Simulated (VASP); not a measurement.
# HfS2 with PBEsol: from relaxation to properties, part 6 of 7

How well does PBEsol reproduce what experiment finds for HfS2? The cell is relaxed first, and properties follow on it. The start is a computed cell from the Materials Project.

VASP 6.6.1; PBEsol; plane waves and PAW (Hf_pv, S).

So far, gap on the k-mesh (eV): step 2 (full relaxation (PBEsol)) 1.00; step 6 (density of states (PBEsol)) 0.964; step 7 (zone-centre phonons (PBEsol)) 0.948. The relaxed cell has a = 3.590, c = 5.925 Å (conventional setting).

**8. Response to an electric field (PBEsol)**

The response to a static field gives the electronic dielectric tensor and the Born charges. It needs tightly converged orbitals, hence the small EDIFF.

INCAR reads:

```
SYSTEM = HfS2
PREC = Accurate
ENCUT = 400
EDIFF = 1E-08
NELM = 100
ISMEAR = 0
SIGMA = 0.01
LREAL = .FALSE.
ALGO = Normal
GGA = PS
NBANDS = 17
LASPH = .TRUE.
LORBIT = 11
LWAVE = .FALSE.
LCHARG = .FALSE.
KPAR = 2
LEPSILON = .TRUE.
```

POSCAR reads:

```
HfS2
1.0
    3.5899628157      0.0000000000      0.0000000000
   -1.7949814079      3.1089989970      0.0000000000
    0.0000000000      0.0000000000      5.9246702216
Hf S
1 2
Direct
    0.0000000000      0.0000000000      0.0000000000
    0.6666666700      0.3333333300      0.7559749979
    0.3333333300      0.6666666700      0.2440250021
```

KPOINTS reads:

```
Automatic mesh
0
Gamma
16 16 9
0 0 0
```

PAW data sets: Hf_pv and S (PBE family, release 64).

Started as:

```sh
mpirun -np 2 vasp_std
```

The log of the run:

```text
[... set-up lines as in an earlier step ...]
 entering main loop
       N       E                     dE             d eps       ncg     rms          rms(c)
DAV:   1     0.775762538301E+02    0.77576E+02   -0.95783E+03  8036   0.935E+02
DAV:   2    -0.212856709447E+02   -0.98862E+02   -0.96272E+02 10505   0.218E+02
DAV:   3    -0.256327699608E+02   -0.43471E+01   -0.43351E+01 10633   0.416E+01
DAV:   4    -0.256834263459E+02   -0.50656E-01   -0.50630E-01 11070   0.523E+00
DAV:   5    -0.256844590011E+02   -0.10327E-02   -0.10324E-02 11153   0.681E-01    0.524E+01
DAV:   6    -0.241844281531E+02    0.15000E+01   -0.40829E+00  9287   0.985E+00    0.379E+01
DAV:   7    -0.241292337167E+02    0.55194E-01   -0.16371E+00 10900   0.739E+00    0.319E+00
DAV:   8    -0.240681593224E+02    0.61074E-01   -0.26954E-01  9717   0.302E+00    0.192E+00
DAV:   9    -0.240651690579E+02    0.29903E-02   -0.29353E-02 10570   0.101E+00    0.692E-01
DAV:  10    -0.240652683414E+02   -0.99284E-04   -0.27658E-03  9948   0.286E-01    0.318E-01
DAV:  11    -0.240653146653E+02   -0.46324E-04   -0.19893E-04 10769   0.898E-02    0.261E-01
DAV:  12    -0.240652951166E+02    0.19549E-04   -0.69175E-05  9545   0.455E-02    0.236E-02
DAV:  13    -0.240652970168E+02   -0.19002E-05   -0.58729E-06 10832   0.148E-02    0.665E-03
DAV:  14    -0.240652971373E+02   -0.12053E-06   -0.30058E-07 10635   0.326E-03    0.439E-03
DAV:  15    -0.240652971606E+02   -0.23264E-07   -0.93878E-08 10646   0.179E-03    0.149E-03
DAV:  16    -0.240652971839E+02   -0.23341E-07   -0.14415E-08  7892   0.694E-04    0.993E-04
DAV:  17    -0.240652971787E+02    0.51568E-08   -0.76270E-10  5181   0.188E-04
   1 F= -.24065297E+02 E0= -.24065297E+02  d E =-.245242E-35
 Linear response reoptimize wavefunctions to high precision
DAV:   1    -0.240652971755E+02    0.32524E-08   -0.35336E-10  7922   0.109E-04
DAV:   2    -0.240652971755E+02   -0.81855E-11   -0.33493E-11  4713   0.396E-05
 Linear response G [H, r] |phi>, progress :
  Direction:   1
       N       E                     dE             d eps       ncg     rms
RMM:   1    -0.754636043618E+02   -0.75464E+02    0.13177E+03  9860   0.222E+02
RMM:   2    -0.891403937434E+02   -0.13677E+02   -0.63421E+01 15821   0.374E+01
RMM:   3    -0.893662855892E+02   -0.22589E+00   -0.42882E+00 16520   0.965E+00
RMM:   4    -0.893426497240E+02    0.23636E-01   -0.28954E-01 17045   0.251E+00
RMM:   5    -0.893424134614E+02    0.23626E-03   -0.38788E-02 18264   0.719E-01
RMM:   6    -0.893424062091E+02    0.72523E-05   -0.35714E-03 17585   0.197E-01
RMM:   7    -0.893424226318E+02   -0.16423E-04   -0.22488E-05 18066   0.614E-02
RMM:   8    -0.893424233437E+02   -0.71191E-06   -0.18464E-04 18041   0.214E-02
RMM:   9    -0.893424234513E+02   -0.10766E-06    0.32177E-04 17895   0.104E-02
RMM:  10    -0.893424258073E+02   -0.23559E-05    0.26695E-04 17275   0.736E-03
RMM:  11    -0.893424245595E+02    0.12478E-05    0.31713E-04 16902   0.651E-03
RMM:  12    -0.893424244039E+02    0.15565E-06    0.51811E-05 16625   0.627E-03
RMM:  13    -0.893424243244E+02    0.79438E-07    0.15522E-04 16031   0.622E-03
RMM:  14    -0.893424242504E+02    0.74040E-07    0.55554E-05 15590   0.619E-03
 Linear response G [H, r] |phi>, progress :
  Direction:   2
       N       E                     dE             d eps       ncg     rms
RMM:   1    -0.759740869643E+02   -0.75974E+02    0.11744E+03  9972   0.215E+02
RMM:   2    -0.883082433515E+02   -0.12334E+02   -0.58503E+01 15941   0.366E+01
RMM:   3    -0.884263391859E+02   -0.11810E+00   -0.39870E+00 16663   0.946E+00
RMM:   4    -0.884087738342E+02    0.17565E-01   -0.27458E-01 17116   0.251E+00
RMM:   5    -0.884092496401E+02   -0.47581E-03   -0.37704E-02 18232   0.729E-01
RMM:   6    -0.884094594495E+02   -0.20981E-03   -0.36019E-03 17486   0.201E-01
RMM:   7    -0.884094884777E+02   -0.29028E-04   -0.52900E-04 17912   0.595E-02
RMM:   8    -0.884094909123E+02   -0.24346E-05    0.34106E-05 17903   0.199E-02
RMM:   9    -0.884094893603E+02    0.15521E-05    0.12499E-04 17822   0.959E-03
RMM:  10    -0.884094903716E+02   -0.10114E-05   -0.27772E-05 17280   0.672E-03
RMM:  11    -0.884094897002E+02    0.67144E-06    0.13671E-04 16909   0.596E-03
RMM:  12    -0.884094910362E+02   -0.13360E-05    0.76231E-05 16516   0.576E-03
RMM:  13    -0.884094904223E+02    0.61382E-06   -0.12027E-04 15912   0.572E-03
RMM:  14    -0.884094909451E+02   -0.52276E-06   -0.97041E-05 15532   0.569E-03
 Linear response G [H, r] |phi>, progress :
  Direction:   3
       N       E                     dE             d eps       ncg     rms
RMM:   1    -0.736055825195E+02   -0.73606E+02    0.12146E+03 10333   0.214E+02
RMM:   2    -0.887378497325E+02   -0.15132E+02   -0.53247E+01 15959   0.359E+01
RMM:   3    -0.889694483463E+02   -0.23160E+00   -0.44745E+00 16388   0.980E+00
RMM:   4    -0.889544200235E+02    0.15028E-01   -0.28506E-01 17178   0.256E+00
RMM:   5    -0.889553412070E+02   -0.92118E-03   -0.39118E-02 18157   0.746E-01
RMM:   6    -0.889554452955E+02   -0.10409E-03   -0.32527E-03 17265   0.199E-01
RMM:   7    -0.889554713433E+02   -0.26048E-04   -0.48210E-04 17859   0.595E-02
RMM:   8    -0.889554706675E+02    0.67584E-06    0.37045E-04 17606   0.198E-02
RMM:   9    -0.889554712915E+02   -0.62400E-06    0.72646E-05 17632   0.976E-03
RMM:  10    -0.889554719291E+02   -0.63756E-06    0.12791E-04 16889   0.705E-03
RMM:  11    -0.889554721465E+02   -0.21742E-06    0.66235E-05 16567   0.636E-03
RMM:  12    -0.889554720244E+02    0.12206E-06    0.89402E-05 16000   0.616E-03
RMM:  13    -0.889554722064E+02   -0.18201E-06    0.69259E-05 15520   0.613E-03
RMM:  14    -0.889554722201E+02   -0.13675E-07    0.88225E-05 15211   0.611E-03
 Linear response to external field (no local field effect), progress :
  Direction:   1
       N       E                     dE             d eps       ncg     rms          rms(c)
RMM:   1    -0.184405063246E+01   -0.18441E+01   -0.11148E+01 17977   0.570E+00
RMM:   2    -0.197717152886E+01   -0.13312E+00   -0.58930E-02 13789   0.973E-01
RMM:   3    -0.197887951680E+01   -0.17080E-02   -0.34376E-03 13600   0.146E-01
RMM:   4    -0.197899528040E+01   -0.11576E-03   -0.26542E-04 14768   0.344E-02
RMM:   5    -0.197900170231E+01   -0.64219E-05   -0.23818E-05 14759   0.843E-03
RMM:   6    -0.197900235350E+01   -0.65120E-06   -0.35477E-06 14877   0.248E-03
RMM:   7    -0.197900239819E+01   -0.44686E-07   -0.93553E-07 13208   0.999E-04
RMM:   8    -0.197900239956E+01   -0.13728E-08   -0.61450E-07 11903   0.614E-04
RMM:   9    -0.197900240458E+01   -0.50205E-08   -0.67831E-07 11268   0.519E-04
RMM:  10    -0.197900240466E+01   -0.78489E-10   -0.83268E-07 10879   0.498E-04
[...]
dielectric tensor                  component  1 :    11.831    -2.079     0.060
 Linear response to external field (no local field effect), progress :
  Direction:   2
       N       E                     dE             d eps       ncg     rms          rms(c)
RMM:   1    -0.175465892713E+01   -0.17547E+01   -0.10492E+01 17963   0.574E+00
RMM:   2    -0.187355462373E+01   -0.11890E+00   -0.53882E-02 14000   0.986E-01
RMM:   3    -0.187503078236E+01   -0.14762E-02   -0.33778E-03 13722   0.149E-01
RMM:   4    -0.187512322363E+01   -0.92441E-04   -0.24369E-04 14883   0.353E-02
RMM:   5    -0.187512858782E+01   -0.53642E-05   -0.21954E-05 14921   0.882E-03
RMM:   6    -0.187512919695E+01   -0.60913E-06   -0.33182E-06 15072   0.257E-03
RMM:   7    -0.187512922217E+01   -0.25216E-07   -0.85552E-07 13417   0.997E-04
RMM:   8    -0.187512922552E+01   -0.33516E-08   -0.15016E-06 12132   0.578E-04
RMM:   9    -0.187512922182E+01    0.37048E-08   -0.60938E-07 11526   0.472E-04
RMM:  10    -0.187512922040E+01    0.14181E-08   -0.17158E-07 11121   0.444E-04
RMM:  11    -0.187512921841E+01    0.19933E-08   -0.54997E-07 10561   0.438E-04
RMM:  12    -0.187512922012E+01   -0.17091E-08   -0.11023E-06 10064   0.436E-04
 change of polarisation eV/A/(eV/A) component  2 :    -0.760     3.750    -0.440
 dielectric tensor                  component  2 :    -2.079    11.262    -1.203
 Linear response to external field (no local field effect), progress :
  Direction:   3
       N       E                     dE             d eps       ncg     rms          rms(c)
RMM:   1    -0.119240906767E+01   -0.11924E+01   -0.60071E+00 17815   0.541E+00
RMM:   2    -0.128407256486E+01   -0.91663E-01   -0.26664E-02 14056   0.863E-01
RMM:   3    -0.128467540181E+01   -0.60284E-03   -0.13987E-03 13891   0.130E-01
RMM:   4    -0.128470958539E+01   -0.34184E-04   -0.90373E-05 15022   0.301E-02
RMM:   5    -0.128471190954E+01   -0.23241E-05   -0.96835E-06 15203   0.740E-03
RMM:   6    -0.128471213844E+01   -0.22890E-06   -0.21017E-06 15366   0.209E-03
RMM:   7    -0.128471215338E+01   -0.14941E-07   -0.11468E-06 13865   0.882E-04
RMM:   8    -0.128471215915E+01   -0.57709E-08   -0.10091E-06 12492   0.568E-04
RMM:   9    -0.128471215955E+01   -0.39734E-09   -0.21598E-06 11549   0.496E-04
RMM:  10    -0.128471215417E+01    0.53800E-08   -0.57930E-07 10818   0.478E-04
RMM:  11    -0.128471215367E+01    0.49623E-09   -0.10859E-06 10121   0.475E-04
RMM:  12    -0.128471215286E+01    0.80532E-09   -0.85783E-07  9663   0.474E-04
 change of polarisation eV/A/(eV/A) component  3 :     0.022    -0.440     2.569
 dielectric tensor                  component  3 :     0.060    -1.203     8.031
 Linear response to external field, progress :
  Direction:   1
       N       E                     dE             d eps       ncg     rms          rms(c)
RMM:   1    -0.179604258301E+01   -0.17960E+01   -0.10787E+01 47319   0.573E+00
RMM:   2    -0.192540704678E+01   -0.12936E+00   -0.55206E-02 36569   0.978E-01    0.279E+00
RMM:   3    -0.182167337631E+01    0.10373E+00   -0.18657E-01 37205   0.175E+00    0.164E+00
RMM:   4    -0.185672588207E+01   -0.35053E-01   -0.13319E-01 39432   0.154E+00    0.591E-01
RMM:   5    -0.187558919065E+01   -0.18863E-01   -0.51004E-03 37562   0.406E-01    0.890E-02
RMM:   6    -0.188039778384E+01   -0.48086E-02   -0.51670E-04 38472   0.124E-01    0.535E-02
RMM:   7    -0.188225556200E+01   -0.18578E-02   -0.42351E-05 38972   0.367E-02    0.196E-02
RMM:   8    -0.188231728080E+01   -0.61719E-04   -0.43216E-05 37066   0.279E-02    0.815E-03
RMM:   9    -0.188228627887E+01    0.31002E-04   -0.14032E-05 36477   0.131E-02    0.203E-03
RMM:  10    -0.188230450976E+01   -0.18231E-04   -0.55317E-06 40095   0.330E-03    0.820E-04
RMM:  11    -0.188230260238E+01    0.19074E-05   -0.67501E-07 41154   0.114E-03    0.293E-04
RMM:  12    -0.188230120017E+01    0.14022E-05   -0.10217E-06 41381   0.588E-04    0.252E-04
RMM:  13    -0.188229892804E+01    0.22721E-05   -0.13850E-06 39702   0.499E-04    0.696E-05
RMM:  14    -0.188229861211E+01    0.31594E-06   -0.14841E-06 36646   0.445E-04    0.503E-05
RMM:  15    -0.188229862552E+01   -0.13416E-07   -0.15012E-06 27441   0.419E-04    0.417E-05
RMM:  16    -0.188229862630E+01   -0.78164E-09   -0.15639E-06 26969   0.417E-04    0.661E-06
 change of polarisation eV/A/(eV/A) component  1 :     3.577    -0.499     0.080
 dielectric tensor                  component  1 :    10.788    -1.365     0.220
 Linear response to external field, progress :
  Direction:   2
       N       E                     dE             d eps       ncg     rms          rms(c)
RMM:   1    -0.179903489539E+01   -0.17990E+01   -0.10817E+01 47288   0.570E+00
RMM:   2    -0.192536078399E+01   -0.12633E+00   -0.56580E-02 36697   0.974E-01    0.279E+00
RMM:   3    -0.182179131094E+01    0.10357E+00   -0.18770E-01 37266   0.175E+00    0.164E+00
RMM:   4    -0.185680276774E+01   -0.35011E-01   -0.13424E-01 39572   0.155E+00    0.592E-01
RMM:   5    -0.187567905437E+01   -0.18876E-01   -0.52265E-03 37822   0.408E-01    0.888E-02
RMM:   6    -0.188033705667E+01   -0.46580E-02   -0.47898E-04 38614   0.124E-01    0.545E-02
RMM:   7    -0.188225554920E+01   -0.19185E-02    0.37010E-05 38925   0.373E-02    0.195E-02
RMM:   8    -0.188231404945E+01   -0.58500E-04   -0.30881E-05 37088   0.281E-02    0.793E-03
RMM:   9    -0.188229769460E+01    0.16355E-04    0.45477E-05 36896   0.122E-02    0.145E-03
RMM:  10    -0.188230459000E+01   -0.68954E-05    0.48834E-06 40736   0.309E-03    0.100E-03
RMM:  11    -0.188230718962E+01   -0.25996E-05    0.82137E-07 41329   0.105E-03    0.199E-04
RMM:  12    -0.188230585109E+01    0.13385E-05   -0.96867E-07 41701   0.580E-04    0.282E-04
RMM:  13    -0.188230519085E+01    0.66024E-06   -0.10703E-06 36193   0.445E-04    0.966E-05
RMM:  14    -0.188230385035E+01    0.13405E-05   -0.13416E-06 38119   0.451E-04    0.355E-05
RMM:  15    -0.188230388365E+01   -0.33301E-07   -0.12278E-06 27848   0.409E-04    0.218E-05
RMM:  16    -0.188230380865E+01    0.74999E-07   -0.12710E-06 27175   0.408E-04    0.750E-06
 change of polarisation eV/A/(eV/A) component  2 :    -0.501     3.577     0.000
 dielectric tensor                  component  2 :    -1.371    10.788     0.000
 Linear response to external field, progress :
  Direction:   3
       N       E                     dE             d eps       ncg     rms          rms(c)
RMM:   1    -0.119240906767E+01   -0.11924E+01   -0.60071E+00 17815   0.541E+00
RMM:   2    -0.128407256488E+01   -0.91663E-01   -0.26664E-02 14056   0.863E-01    0.363E+00
RMM:   3    -0.836536339598E+00    0.44754E+00   -0.79726E-01 13527   0.317E+00    0.962E-01
RMM:   4    -0.832569769719E+00    0.39666E-02   -0.65632E-02 14657   0.105E+00    0.576E-01
RMM:   5    -0.847287674755E+00   -0.14718E-01   -0.12385E-02 13804   0.543E-01    0.230E-01
RMM:   6    -0.853448755975E+00   -0.61611E-02   -0.10577E-03 14970   0.156E-01    0.174E-01
RMM:   7    -0.858524631784E+00   -0.50759E-02   -0.42103E-04 13557   0.118E-01    0.340E-02
RMM:   8    -0.858546808134E+00   -0.22176E-04   -0.23836E-05 14589   0.290E-02    0.170E-02
RMM:   9    -0.858744269559E+00   -0.19746E-03   -0.12898E-05 14326   0.196E-02    0.655E-03
RMM:  10    -0.858736335214E+00    0.79343E-05    0.82841E-07 14725   0.467E-03    0.348E-03
RMM:  11    -0.858762487557E+00   -0.26152E-04    0.44044E-06 15342   0.175E-03    0.237E-03
RMM:  12    -0.858757856720E+00    0.46308E-05    0.19461E-06 15332   0.106E-03    0.778E-04
RMM:  13    -0.858755958711E+00    0.18980E-05    0.61786E-06 15431   0.722E-04    0.263E-04
RMM:  14    -0.858755570876E+00    0.38784E-06    0.28286E-07 13572   0.449E-04    0.104E-04
RMM:  15    -0.858754848629E+00    0.72225E-06    0.29957E-06 12108   0.403E-04    0.356E-05
RMM:  16    -0.858754881493E+00   -0.32864E-07    0.30460E-06  8965   0.376E-04    0.120E-05
RMM:  17    -0.858754860183E+00    0.21310E-07    0.27968E-06  8984   0.377E-04    0.333E-06
 change of polarisation eV/A/(eV/A) component  3 :    -0.047    -0.333     1.591
 dielectric tensor                  component  3 :    -0.129    -0.912     5.353
 Born effective charges drift removed
```

It took 14 min on 2 MPI ranks of Intel Xeon Platinum 8375C at 2.90GHz (Ice Lake), shared host; peak memory 2.1 GiB; 29 min of CPU time.

Parts of OUTCAR (step 8):

```text
   k-points           NKPTS =    234   k-points in BZ     NKDIM =    234   number of bands    NBANDS=     17

   NELECT =      22.0000    total number of electrons

  Total       -0.0531091     -0.0531091      0.0236199      0.0000000      0.0000000     -0.0000000
  in kB       -1.2867817     -1.2867817      0.5722879      0.0000000      0.0000000     -0.0000000
  external PRESSURE =      -0.6670918 kB  Pullay stress =       0.0000000 kB

 POSITION                                       TOTAL-FORCE (eV/Angst)
 -----------------------------------------------------------------------------------
      0.00000      0.00000      0.00000        -0.000000      0.000000      0.000000
      1.79498      1.03633      4.47890         0.000000      0.000000     -0.007215
     -0.00000      2.07267      1.44577         0.000000     -0.000000      0.007215
 -----------------------------------------------------------------------------------
    total drift:                               -0.000000      0.000000      0.000000

 MACROSCOPIC STATIC DIELECTRIC TENSOR (including local field effects in DFT)
 ------------------------------------------------------
          10.787986    -0.000000    -0.000000
          -0.000000    10.787986     0.000000
          -0.000000     0.000000     5.352717
 ------------------------------------------------------

 BORN EFFECTIVE CHARGES (including local field effects) (in |e|, cummulative output)
 ---------------------------------------------------------------------------------
 ion    1
    1     6.79283    -0.00000     0.00000
    2    -0.00000     6.79283    -0.00000
    3    -0.00000     0.00000     1.86615
 ion    2
    1    -3.39642     0.00000     0.00000
    2     0.00000    -3.39642    -0.00000
    3     0.00000     0.00000    -0.93307
 ion    3
    1    -3.39642     0.00000     0.00000
    2     0.00000    -3.39642     0.00000
    3     0.00000     0.00000    -0.93307

[... 7 parts as in an earlier step ...]

[... 4 further parts left out ...]
```

Numbers from this step:

| Item | Value |
| --- | --- |
| irreducible k-points | 234 |
| Fermi energy | 3.371 eV |
| pressure | -0.06671 GPa |
| valence top at k | 0.0625, 0.0625, 0 |
| conduction bottom at k | 0.5, 0, 0.4444 |
| least direct gap at k | 0, 0.25, 0.2222 |
| gap on the k-mesh | 0.9517 eV |
| least direct gap on the k-mesh | 1.806 eV |

Electronic dielectric tensor with local fields:

```
10.79  0.00  0.00
 0.00 10.79  0.00
 0.00  0.00  5.35
```

Born effective charge (e), principal values of the symmetric part by kind of site:

```
atom  atoms with these values    low  middle   high   mean
 Hf1                        1   1.87    6.79   6.79   5.15
  S2                        2  -3.40   -3.40  -0.93  -2.58
```

In full for Hf1:

```
6.79 0.00 0.00
0.00 6.79 0.00
0.00 0.00 1.87
```

The Born charges sum to zero; the printed set may have that rule imposed, so this is no test. The mean dielectric constant is 8.976 here and 8.996 on the 14×14×8 mesh of an earlier step, a measure of its convergence. Born charges and mode vectors give each infrared mode its dipole; summed over the modes, dipole squared over frequency squared adds 21.0 to the electronic 8.98, for a mean static constant of 29.9. The Born charge of S depends strongly on direction, from -3.40 to -0.93 e, beside a nominal -2.

[end of part 6 of 7]

[Lines on the potential files, build, host, timing and source positions are cut from VASP's logs without a mark.]

[Logs are printed without paths, hosts, clocks, repeated set-up lines and the standing remarks that a program may print on its own settings, such as how far it seeks lower states.]

[Hosts, paths, dates, database ids (printed as entryN), source tags and the programs' standing remarks are cut or masked in the printed files.]

[A measured line is paired with the nearest computed mode of its activity, which favours agreement.]

[In band tables of VASP the shares of atoms and orbitals are scaled to a sum of 1 inside the atoms' spheres.]
